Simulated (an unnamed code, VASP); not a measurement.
# Cross-check of TaC between VASP and the unnamed code

Aim: how closely do two programs agree when they are given the same cell, functional and k mesh? The structure shown is the end of the unnamed-code relaxation below.

Program: the unnamed code. Level of theory: plane waves, with VASP 6.6.1 beside it; PBEsol. Results are calculated unless marked as measured.

### Step 1. Set-up

The structure is orthorhombic, space group Immm (No. 71). The conventional cell has a = 3.014 Å, b = 3.194 Å, c = 4.453 Å, α = 90.00°, β = 90.00°, γ = 90.00°. Nearest to C lie 6 Ta at 2.20 to 2.23 Å. Ta has 6 C at 2.20 to 2.23 Å nearest. Farther neighbours are not listed.

Structure file:

```cif
data_structure
_symmetry_space_group_name_H-M 'Immm'
_symmetry_Int_Tables_number 71
_cell_length_a 3.0136
_cell_length_b 3.1943
_cell_length_c 4.4526
_cell_angle_alpha 90.000
_cell_angle_beta 90.000
_cell_angle_gamma 90.000
_cell_volume 42.86
loop_
_atom_site_label
_atom_site_type_symbol
_atom_site_symmetry_multiplicity
_atom_site_Wyckoff_symbol
_atom_site_fract_x
_atom_site_fract_y
_atom_site_fract_z
_atom_site_occupancy
C1 C 2 c 0.00000 0.00000 0.50000 1
Ta1 Ta 2 a 0.00000 0.00000 0.00000 1
```

### Step 2. The unnamed code: relaxation, PBEsol

The unnamed code runs on its PAW soft_1 files.

This run makes the geometry at which the two programs are then compared.

input.yaml reads:

```yaml
crystal:
  lattice:
    - [-0.0585592334, 2.1895301911, 2.2247180688]
    - [2.1895301911, -0.0585592334, 2.2247180688]
    - [2.1309709578, 2.1309709578, 0.0]
  atoms:
    - { symbol: C, position: [0.5, 0.5, 0.5] }
    - { symbol: Ta, position: [0.0, 0.0, 0.0] }
  conventional_axes: [[0, 0, 1], [1, -1, 0], [1, 1, -1]]
kpoints:
  mp_grid: { grid: [16, 16, 16] }
hamiltonian:
  xc: pbesol
  pseudopotentials: { kind: paw, paw: { folder: soft_1 }, xc_functional: pbe }
scf:
  occupations: { method: methfessel_paxton, width: 0.2 }
output:
  forces: true
  stress: true
  eigenvalues: true
relax:
  adjacent_minimum: "off"
  f_tol: 0.001
  max_steps: 60
  cell: { stress_tol: 0.01, fix: [a, angles] }
```

On the command line:

```console
$ dft run input.yaml --threads 4 --pin off --max-ram 10240MiB --backend cpu --events-out ev --progress --plain --runs-dir out
```

Numbers of over 12 decimals in the logs are rounded to 6 here.

The log of the run:

```text
Engine: dft, x86_64-unknown-linux-gnu
Pseudopotentials: kind: paw
Pseudopotential: C, paw, valence charge 4, recommended cutoff 420 eV (normal), soft_1/C.paw
Pseudopotential: Ta, paw, valence charge 13, recommended cutoff 420 eV (normal), soft_1/Ta.paw
Functional definition: PBEsol
  exchange = pbesol_x
  correlation = pbesol_c
Crystal: 2 atoms, lattice volume = 21.316 Å³
Basis set: ecut = 420 eV, 411 PW (Γ), exchange–correlation on 48×48×48 points (8 copies of the dense FFT grid, shifted against one another)
Bands: 13, of which v1, the nominal top of the filled ones, is band 9 counted from 1 (8 counted from 0)
Symmetry: 8 space group operations
Space group: Immm (ITA 71), of the structure as read, at distance tolerance 2.8e-5 Å
k-points: 621 of 4096
Non-local potential: C, projectors of the file, l = 0: 2, l = 1: 2, l = 2: 1
Non-local potential: Ta, projectors of the file, l = 0: 3, l = 1: 2, l = 2: 2, l = 3: 1
PAW form: soft (Blöchl's): semilocal exchange-correlation on the pseudo side does not see the compensation charge
PAW frozen core: C, regenerated for the run's functional, and the local potential with it (the file was generated under x = pbe(κ = 0.804, μ = 0.219515), c = pbe(β = 0.066725))
PAW frozen core: Ta, regenerated for the run's functional, and the local potential with it (the file was generated under x = pbe(κ = 0.804, μ = 0.219515), c = pbe(β = 0.066725))
PAW one-centre angular grid: C, 110 points (default); XC on 64 Gauss nodes
PAW one-centre angular grid: Ta, 590 points (default); XC on 64 Gauss nodes
Initial density: superposition of atomic densities (chi_scale 0.1, normalization cell, long waves kept (reshape's long-wave potential 0.00 eV rms))
Initial wavefunctions: pseudopotential atomic-orbital guess
Functional: x = pbesol(κ = 0.804, μ = 0.123457), c = pbesol(β = 0.046)
SCF iter   1: F=—  HF=-10056.264871 eV  |F-HF|=—  |Δ(HF+E_count)|=         —  Δρ=1.07e-1  dr2=3.34e0  ethr=3.10e-3  ⟨swp⟩=5.0  Hψ=39653  notcnv=0
preconditioner: auto → none  [metal: Δε(μ)=0.008 eV  Ē_g=11.342 eV  σ=0.200 eV  W_gap=0.03  n_scr=8 (ndim 8)  ℏωp=24.1 eV  f_vac=0.000  D(μ)=0.58/eV (n_scr^D=0)  sad-step TF]
SCF iter   2: F=—  HF=-10055.829370 eV  |F-HF|=—  |Δ(HF+E_count)|=   4.36e-1  S|Δr|=    0.00e0  Δρ=7.40e-2  dr2=1.63e0  ethr=3.10e-3  ⟨swp⟩=1.9  Hψ=14202  notcnv=0  defer=137
SCF iter   3: F=—  HF=-10055.399084 eV  |F-HF|=—  |Δ(HF+E_count)|=   4.30e-1  S|Δr|=    0.00e0  Δρ=5.96e-3  dr2=7.26e-3  ethr=3.10e-3  ⟨swp⟩=2.1  Hψ=13341  notcnv=0  defer=137
SCF iter   4: F=—  HF=-10055.398331 eV  |F-HF|=—  |Δ(HF+E_count)|=   7.54e-4  S|Δr|=    0.00e0  Δρ=6.73e-4  dr2=3.32e-5  ethr=4.27e-5  ⟨swp⟩=1.1  Hψ=12957  notcnv=0  defer=142
SCF iter   5: F=—  HF=-10055.398406 eV  |F-HF|=—  |Δ(HF+E_count)|=   7.56e-5  S|Δr|=    0.00e0  Δρ=1.05e-4  dr2=1.12e-6  ethr=1.95e-7  ⟨swp⟩=2.3  Hψ=12524  notcnv=0  defer=142
SCF iter   6: F=—  HF=-10055.398406 eV  |F-HF|=—  |Δ(HF+E_count)|=   2.54e-7  S|Δr|=    0.00e0  Δρ=2.18e-5  dr2=1.04e-7  ethr=5.88e-10  ⟨swp⟩=7.1  Hψ=39443  notcnv=0
SCF iter   7: F=-10055.398406 eV  HF=-10055.398406 eV  |F-HF|=1.76e-9  |Δ(HF+E_count)|=   3.17e-8  S|Δr|=    0.00e0  Δρ=3.27e-6  dr2=2.33e-9  ethr=5.88e-10  ⟨swp⟩=4.0  Hψ=23721  notcnv=0
SCF 1 converged in 7 iterations: F = -10055.398406 eV  dr2 = 2.33e-9
  greatest PAW one-centre occupation: 0.999 electrons in one spin orbital (limit 2), on the Ta atom at site 1 (counted from 0), in its partial waves of l = 0
relax step   1: F+E_penalty+E_count = -10055.39840595 eV  Δ(F+E_penalty+E_count) = +0.000e0 eV  max|allowed force component| = 8.875e-31 eV/Å  Δτ_max = 0.0000 Å  P = +9.768 GPa  Ω = 21.316 Å³  fix = [a, alpha, beta, gamma]  reactions: a +24.816 GPa  (7 SCF iters, dr2 threshold 1.00e-7 eV, accepted)
[...]
relax step   4: F+E_penalty+E_count = -10055.39935641 eV  Δ(F+E_penalty+E_count) = -3.206e-6 eV  max|allowed force component| = 5.916e-30 eV/Å  Δτ_max = 0.0000 Å  P = +7.690 GPa  Ω = 21.431 Å³  energy of the carried Pulay correction = -1.430e-4 eV  fix = [a, alpha, beta, gamma]  reactions: a +23.076 GPa  (3 SCF iters, dr2 threshold 2.23e-8 eV, accepted)
[...]
relax step   5: F+E_penalty+E_count = -10055.39950416 eV  Δ(F+E_penalty+E_count) = -1.478e-4 eV  max|allowed force component| = 5.916e-30 eV/Å  Δτ_max = 0.0000 Å  P = +7.698 GPa  Ω = 21.431 Å³  fix = [a, alpha, beta, gamma]  reactions: a +23.080 GPa  stress off target by 1.38e-2 GPa on what of the cell is left free  SCF on the basis re-selected at this cell (its energy is not comparable with the rows above)  (4 SCF iters)
[...]
relax step   6: F+E_penalty+E_count = -10055.39950375 eV  Δ(F+E_penalty+E_count) = +4.106e-7 eV  max|allowed force component| = 1.814e-29 eV/Å  Δτ_max = 0.0000 Å  P = +7.691 GPa  Ω = 21.431 Å³  energy of the carried Pulay correction = -4.306e-7 eV  fix = [a, alpha, beta, gamma]  reactions: a +23.074 GPa  (3 SCF iters, dr2 threshold 4.79e-10 eV, accepted)
[...]
relax step   7: F+E_penalty+E_count = -10055.39950445 eV  Δ(F+E_penalty+E_count) = -6.951e-7 eV  max|allowed force component| = 6.311e-30 eV/Å  Δτ_max = 0.0000 Å  P = +7.691 GPa  Ω = 21.431 Å³  fix = [a, alpha, beta, gamma]  reactions: a +23.074 GPa  stress off target by 1.72e-4 GPa on what of the cell is left free  SCF on the basis re-selected at this cell (its energy is not comparable with the rows above)  (3 SCF iters)
basis re-selected at this cell: Δ(F+E_penalty+E_count) = -6.951e-7 eV, ΔP = +0.000 GPa vs the last step (what re-selecting the basis moved, of the pressure what is left beyond the Pulay correction that the steps carried, after the strain that the cell walked since its last selection, with what the two solves' SCF thresholds leave and, on support functions, any second-order correction that the steps lacked; it is no m [...]
SCF converged after 3 iterations
Stability not checked: this state was not tested for a lower state beside it, because cold or Methfessel-Paxton smearing, or corrected tetrahedra, fill the levels in a way that the test cannot read (fill_not_monotonic; see scf.lower_state_search)
Free energy (F): -10055.399504 eV
Harris-Foulkes:  -10055.399504 eV  (|F-HF|=3.64e-12)
Internal energy: -10055.401177 eV  (E = F + TS)
E sigma→0 (E₀):  -10055.399922 eV
Entropy (-TS):   0.001672 eV (0.836 meV/atom)
Fermi energy:    20.429091 eV
Step filling:    the computed levels leave a gap of 0.0024 eV = 0.0 smearing widths at the electron count; against every level under it full and every level over it empty, smearing changes F+E_penalty+E_count by +0.468 meV and its σ→0 estimate by +0.050 meV
--- Per-component energies (eV) ---
  E_band       = -56.881591
  E_kinetic    = 482.503569
  E_local      = -528.743051  (includes V_loc(G=0)·N_el)
  E_nonlocal   = 15.192427
  E_hartree    = 190.576402
  E_xc         = -367.642426
  E_vxc        = -294.050085  (∫ρ·V_xc dr)
  E_paw        = -8277.572037  (= ΣΔE_a)
  E_vpaw       = -112.937376  (= ΣTr[D̂ρ^β])
  E_aug_tail   = 0.000118  (compensation charges beyond the density's cutoff)
  E_ewald      = -1569.950991
  E_core_change = 0.234813  (= ΣΔE_core)
  E_smearing   = 0.001672  (= −TS)
  E_closure    = 0.000000  (closes the sum)
  Σ components = -10055.399504   (vs F -10055.399504, Δ=0.00e0)
--- Forces (eV/Å), atoms counted from 1 ---
  atom   1  C      0.00000000     0.00000000     0.00000000
  atom   2  Ta     0.00000000     0.00000000     0.00000000
  max |Σ_I F_I| component: 1.26e-29 eV/Å
--- Stress (GPa, compression-positive) ---
       11.536904      11.536732       0.000000
       11.536732      11.536904       0.000000
        0.000000       0.000000      -0.000024
  P = ⅓ Tr σ = 7.6913 GPa (76.913 kbar)
--- Band table (eV; the first three rows and the last of 621) ---
  k-point 0: bands = [... 5 lower, 18.6430, 18.8251, 19.5637, 19.7719, 19.8781, 20.2380, 21.0477, 21.2709]
  k-point 1: bands = [... 5 lower, 18.4846, 18.5901, 18.9166, 19.3146, 19.5557, 20.4757, 21.9674, 22.1192]
  k-point 2: bands = [... 5 lower, 17.6285, 17.6615, 17.9787, 19.3890, 19.6906, 20.8185, 23.3646, 23.5556]
  k-point 620: bands = [... 5 lower, 15.6764, 15.7065, 18.4335, 19.1170, 23.2172, 24.7542, 24.7565, 27.5240]
--- Relaxed structure (5 steps of the walk, 5 accepted, 2 SCFs on fresh bases) ---
  F+E_penalty+E_count = -10055.39950445 eV   max|allowed force component| = 6.311e-30 eV/Å   (the final SCF, on the basis selected at the relaxed cell)
  cell:  # Å, volume = 21.4314 Å³
    - [-0.063876, 2.194847, 2.226281]
    - [2.194847, -0.063876, 2.226281]
    - [2.1309709578, 2.1309709578, 4.7893056317385726e-11]
  atoms:
    - { symbol: C, position: [0.500000, 0.500000, 0.500000] }
    - { symbol: Ta, position: [0, 0, 0] }
```

It took 41 s on 4 threads of Intel Xeon at 2.50GHz (Skylake/Cascade Lake), shared host; peak memory 0.53 GiB.

The column dr2 measures how far the density is from self-consistency, as an energy; F and HF (Harris–Foulkes) agree once it is small.

### Step 3. VASP: single point, PBEsol, pair 1

The same cell, functional, mesh and smearing now go to VASP, with its own data sets.

Lines of VASP's logs that name or quote its potential files are left out.

INCAR reads:

```
SYSTEM = TaC
PREC = Accurate
ENCUT = 600
EDIFF = 1E-06
NELM = 120
ISMEAR = 1
SIGMA = 0.2
LREAL = .FALSE.
ALGO = Normal
GGA = PS
NBANDS = 13
LASPH = .TRUE.
LORBIT = 11
LWAVE = .FALSE.
LCHARG = .FALSE.
ISIF = 2
GGA_COMPAT = .FALSE.
KPAR = 2
```

POSCAR reads:

```
TaC
1.0
   -0.0638759492      2.1948469069      2.2262813280
    2.1948469069     -0.0638759492      2.2262813280
    2.1309709578      2.1309709578      0.0000000000
C Ta
1 1
Direct
    0.5000000000      0.5000000000      0.5000000000
    0.0000000000      0.0000000000      0.0000000000
```

KPOINTS reads:

```
Automatic mesh
0
Gamma
16 16 16
0 0 0
```

The projector-augmented-wave data sets are C and Ta_pv (PBE family, release 64).

On the command line:

```console
$ mpirun -np 2 vasp_std
```

The log of the run:

```text
[banner, memory and clock lines left out]
running    2 mpi-ranks, on    1 nodes
 distrk:  each k-point on    1 cores,    2 groups
 distr:  one band on    1 cores,    1 groups

 POSCAR found type information on POSCAR C Ta
 POSCAR found :  2 types and       2 ions
|                                                                             |
|               ----> ADVICE to this user running VASP <----                  |
|                                                                             |
|     You enforced a specific xc type in the INCAR file but a different       |
|     [... a line on the potential file left out ...]
|     I HOPE YOU KNOW WHAT YOU ARE DOING!                                     |
|                                                                             |

 LDA part: xc-table for (Slater+PW92), standard interpolation
 POSCAR, INCAR and KPOINTS ok, starting setup
 FFT: planning ... GRIDC
 FFT: planning ... GRID_SOFT
 FFT: planning ... GRID
 WAVECAR not read
 entering main loop
       N       E                     dE             d eps       ncg     rms          rms(c)
DAV:   1     0.871493069056E+02    0.87149E+02   -0.86845E+03 16146   0.127E+03
DAV:   2    -0.236872174533E+02   -0.11084E+03   -0.10580E+03 19424   0.319E+02
DAV:   3    -0.266868818228E+02   -0.29997E+01   -0.29649E+01 19932   0.468E+01
DAV:   4    -0.267082554979E+02   -0.21374E-01   -0.21322E-01 17941   0.420E+00
DAV:   5    -0.267083919016E+02   -0.13640E-03   -0.13639E-03 19687   0.310E-01    0.262E+01
DAV:   6    -0.235306685649E+02    0.31777E+01   -0.81792E+00 18943   0.261E+01    0.100E+01
DAV:   7    -0.234942511173E+02    0.36417E-01   -0.41055E-01 18671   0.500E+00    0.632E+00
DAV:   8    -0.234658969626E+02    0.28354E-01   -0.96631E-02 19246   0.232E+00    0.111E+00
DAV:   9    -0.234610425340E+02    0.48544E-02   -0.13270E-02 18866   0.737E-01    0.116E-01
DAV:  10    -0.234610093008E+02    0.33233E-04   -0.72330E-04 19942   0.328E-01    0.438E-02
DAV:  11    -0.234609758532E+02    0.33448E-04   -0.63776E-05 19254   0.806E-02    0.881E-03
DAV:  12    -0.234609757355E+02    0.11762E-06   -0.72273E-06 19146   0.242E-02
   1 F= -.23460976E+02 E0= -.23461518E+02  d E =0.162652E-02
```

From OUTCAR (step 3):

```text
ion  position               nearest neighbor table
   1  0.500  0.500  0.500-   2 2.20   2 2.20   2 2.20   2 2.20   2 2.23   2 2.23
   2  0.000  0.000  0.000-   1 2.20   1 2.20   1 2.20   1 2.20   1 2.23   1 2.23

  LATTYP: Found a body centered orthorhombic cell.
 ALAT       =     3.0136480295
 B/A-ratio  =     1.0599500889
 C/A-ratio  =     1.4774660519

 Subroutine GETGRP returns: Found  8 space group operations
 (whereof  8 operations were pure point group operations)

The static configuration has the point symmetry D_2h.

 Found    621 irreducible k-points:

   k-points           NKPTS =    621   k-points in BZ     NKDIM =    621   number of bands    NBANDS=     13

   dimension x,y,z NGX =    28 NGY =   28 NGZ =   24
   dimension x,y,z NGXF=    56 NGYF=   56 NGZF=   48

   ENCUT  =  600.0 eV  44.10 Ry    6.64 a.u.   6.25  6.25  6.02*2*pi/ulx,y,z

   NELECT =      15.0000    total number of electrons

 k-points in reciprocal lattice and weights: Automatic mesh
   0.00000000  0.00000000  0.00000000       0.000
   0.06250000  0.00000000  0.00000000       0.001
   0.12500000  0.00000000  0.00000000       0.001
   0.18750000  0.00000000  0.00000000       0.001
   0.25000000  0.00000000  0.00000000       0.001
   0.31250000  0.00000000  0.00000000       0.001
   0.37500000  0.00000000  0.00000000       0.001
   0.43750000  0.00000000  0.00000000       0.001
   0.50000000  0.00000000  0.00000000       0.000
[...]
0.25000000  0.25000000  0.50000000       0.000
  -0.25000000  0.25000000  0.50000000       0.000

 average (electrostatic) potential at core
       1 -46.5916       2 -34.5888

 E-fermi :   8.5551

 k-point     1 :       0.0000    0.0000    0.0000
  band No.  band energies     occupation
    ...
      6       6.9369      2.00000
      7       7.6746      2.00000
      8       7.9270      2.00008
      9       8.0328      2.00139
     10       8.3945      1.98175
     11       9.1526     -0.00020
     12       9.3762     -0.00000
     13      15.6125      0.00000

 k-point     2 :       0.0625    0.0000    0.0000
  band No.  band energies     occupation
    ...
      6       6.6225      2.00000
      7       7.3410      2.00000
      8       7.6503      2.00000
      9       8.0661      2.00295
     10       8.3283      2.06806
     11       9.9794     -0.00000
     12      10.2580     -0.00000
     13      15.8041      0.00000

 k-point     3 :       0.1250    0.0000    0.0000
  band No.  band energies     occupation
    ...
      5       5.2517      2.00000
      6       5.8221      2.00000
      7       6.4149      2.00000
      8       7.7403      2.00000
      9       8.2808      2.06554
     10       8.8212     -0.06793
     11      11.3368     -0.00000
     12      11.6178     -0.00000
     13      16.3139      0.00000

  Total        1.6607115      1.6607115      0.1095442      1.5381828     -0.0000000     -0.0000000
  in kB      124.1521526    124.1521526      8.1893526    114.9921047     -0.0000000     -0.0000000
  external PRESSURE =      85.4978859 kB  Pullay stress =       0.0000000 kB

  energy-cutoff  :      600.00
  volume of cell :       21.43
      direct lattice vectors                 reciprocal lattice vectors
    -0.063875949  2.194846907  2.226281328    -0.221364033  0.221364033  0.224589765
     2.194846907 -0.063875949  2.226281328     0.221364033 -0.221364033  0.224589765
     2.130970958  2.130970958  0.000000000     0.234634826  0.234634826 -0.224589765

 POSITION                                       TOTAL-FORCE (eV/Angst)
 -----------------------------------------------------------------------------------
      2.13097      2.13097      2.22628        -0.000000      0.000000     -0.000000
      0.00000      0.00000      0.00000         0.000000     -0.000000      0.000000
 -----------------------------------------------------------------------------------
    total drift:                                0.000000      0.000000      0.000000

  FREE ENERGIE OF THE ION-ELECTRON SYSTEM (eV)
  ---------------------------------------------------
  free  energy   TOTEN  =       -23.4609757355 eV

  energy  without entropy=      -23.4626022531  energy(sigma->0) =      -23.46151791

 total charge
# of ion       s       p       d       tot
------------------------------------------
    1        0.863   1.595   0.000   2.457
    2        0.311   6.294   2.448   9.052
--------------------------------------------------
tot          1.173   7.889   2.448  11.510

[... 3 further parts left out ...]
```

The run ends at a pressure of 8.55 GPa.

### Step 4. Side by side

Known differences besides the potentials themselves: the data sets hold 17 valence electrons in the unnamed code (on its PAW soft_1 files) and 15 in VASP; the cutoff is 420 eV in the unnamed code and 600 eV in VASP; the unnamed code makes its cores anew for this functional, VASP keeps those of its PBE data sets; the unnamed code's pressure holds a Pulay correction, VASP's none. Total energies have different zeros and are not compared.

The two programs side by side:

| quantity | unnamed code | VASP | difference |
| --- | --- | --- | --- |
| pressure (GPa) | 7.69 | 8.55 | -0.86 |

### Step 5. The unnamed code: relaxation, PBEsol

This run makes the geometry at which the two programs are then compared. The cell compared in this pair holds 22.11 Å³, against 21.43 Å³ for the pair before.

The structure compared here is the end of the unnamed-code relaxation.

Changes to input.yaml since step 2:

```diff
@@ -2,5 +2,5 @@
   lattice:
-    - [-0.0585592334, 2.1895301911, 2.2247180688]
-    - [2.1895301911, -0.0585592334, 2.2247180688]
-    - [2.1309709578, 2.1309709578, 0.0]
+    - [0.0264531914, 2.2377034511, 2.2180615091]
+    - [2.2377034511, 0.0264531914, 2.2180615091]
+    - [2.2641566425, 2.2641566425, 0.0]
   atoms:
```

On the command line:

```console
$ dft run input.yaml --threads 4 --pin off --max-ram 10240MiB --backend cpu --events-out ev --progress --plain --runs-dir out
```

The log of the run:

```text
[...]
Crystal: 2 atoms, lattice volume = 22.210 Å³
Basis set: ecut = 420 eV, 427 PW (Γ), exchange–correlation on 48×48×48 points (8 copies of the dense FFT grid, shifted against one another)
Bands: 13, of which v1, the nominal top of the filled ones, is band 9 counted from 1 (8 counted from 0)
Symmetry: 8 space group operations
[...]
k-points: 621 of 4096
[...]
k-point 620: bands = [... 5 lower, 15.1703, 15.2211, 17.8221, 18.1414, 22.3948, 23.8694, 23.8821, 26.6735]
--- Relaxed structure (5 steps of the walk, 5 accepted, 2 SCFs on fresh bases) ---
[...]
cell:  # Å, volume = 22.1082 Å³
    - [0.030611, 2.233546, 2.216229]
    - [2.233546, 0.030611, 2.216229]
    - [2.2641566425, 2.2641566425, 1.8730632818752832e-19]
  atoms:
    - { symbol: C, position: [0.5, 0.5, 0.500000] }
    - { symbol: Ta, position: [0, 0, 0] }
[key lines of the parts left out:]
SCF converged after 4 iterations
Free energy (F): -10055.448128 eV
Fermi energy:    19.736366 eV
P = ⅓ Tr σ = -3.4929 GPa (-34.929 kbar)
```

The job ended after 60 s (4 threads of Intel Xeon at 2.50GHz (Skylake/Cascade Lake), shared host; peak memory 0.53 GiB).

(Continued in part 2 of 2.)

[Lines on the potential files, build, host, timing and source positions are cut from VASP's logs without a mark.]

[Logs are printed without paths, hosts, clocks, repeated set-up lines and the standing remarks that a program may print on its own settings, such as how far it seeks lower states.]

[Hosts, paths, dates, database ids (printed as entryN), source tags and the programs' standing remarks are cut or masked in the printed files.]

[VASP runs that did not converge can be left out without a line of their own.]
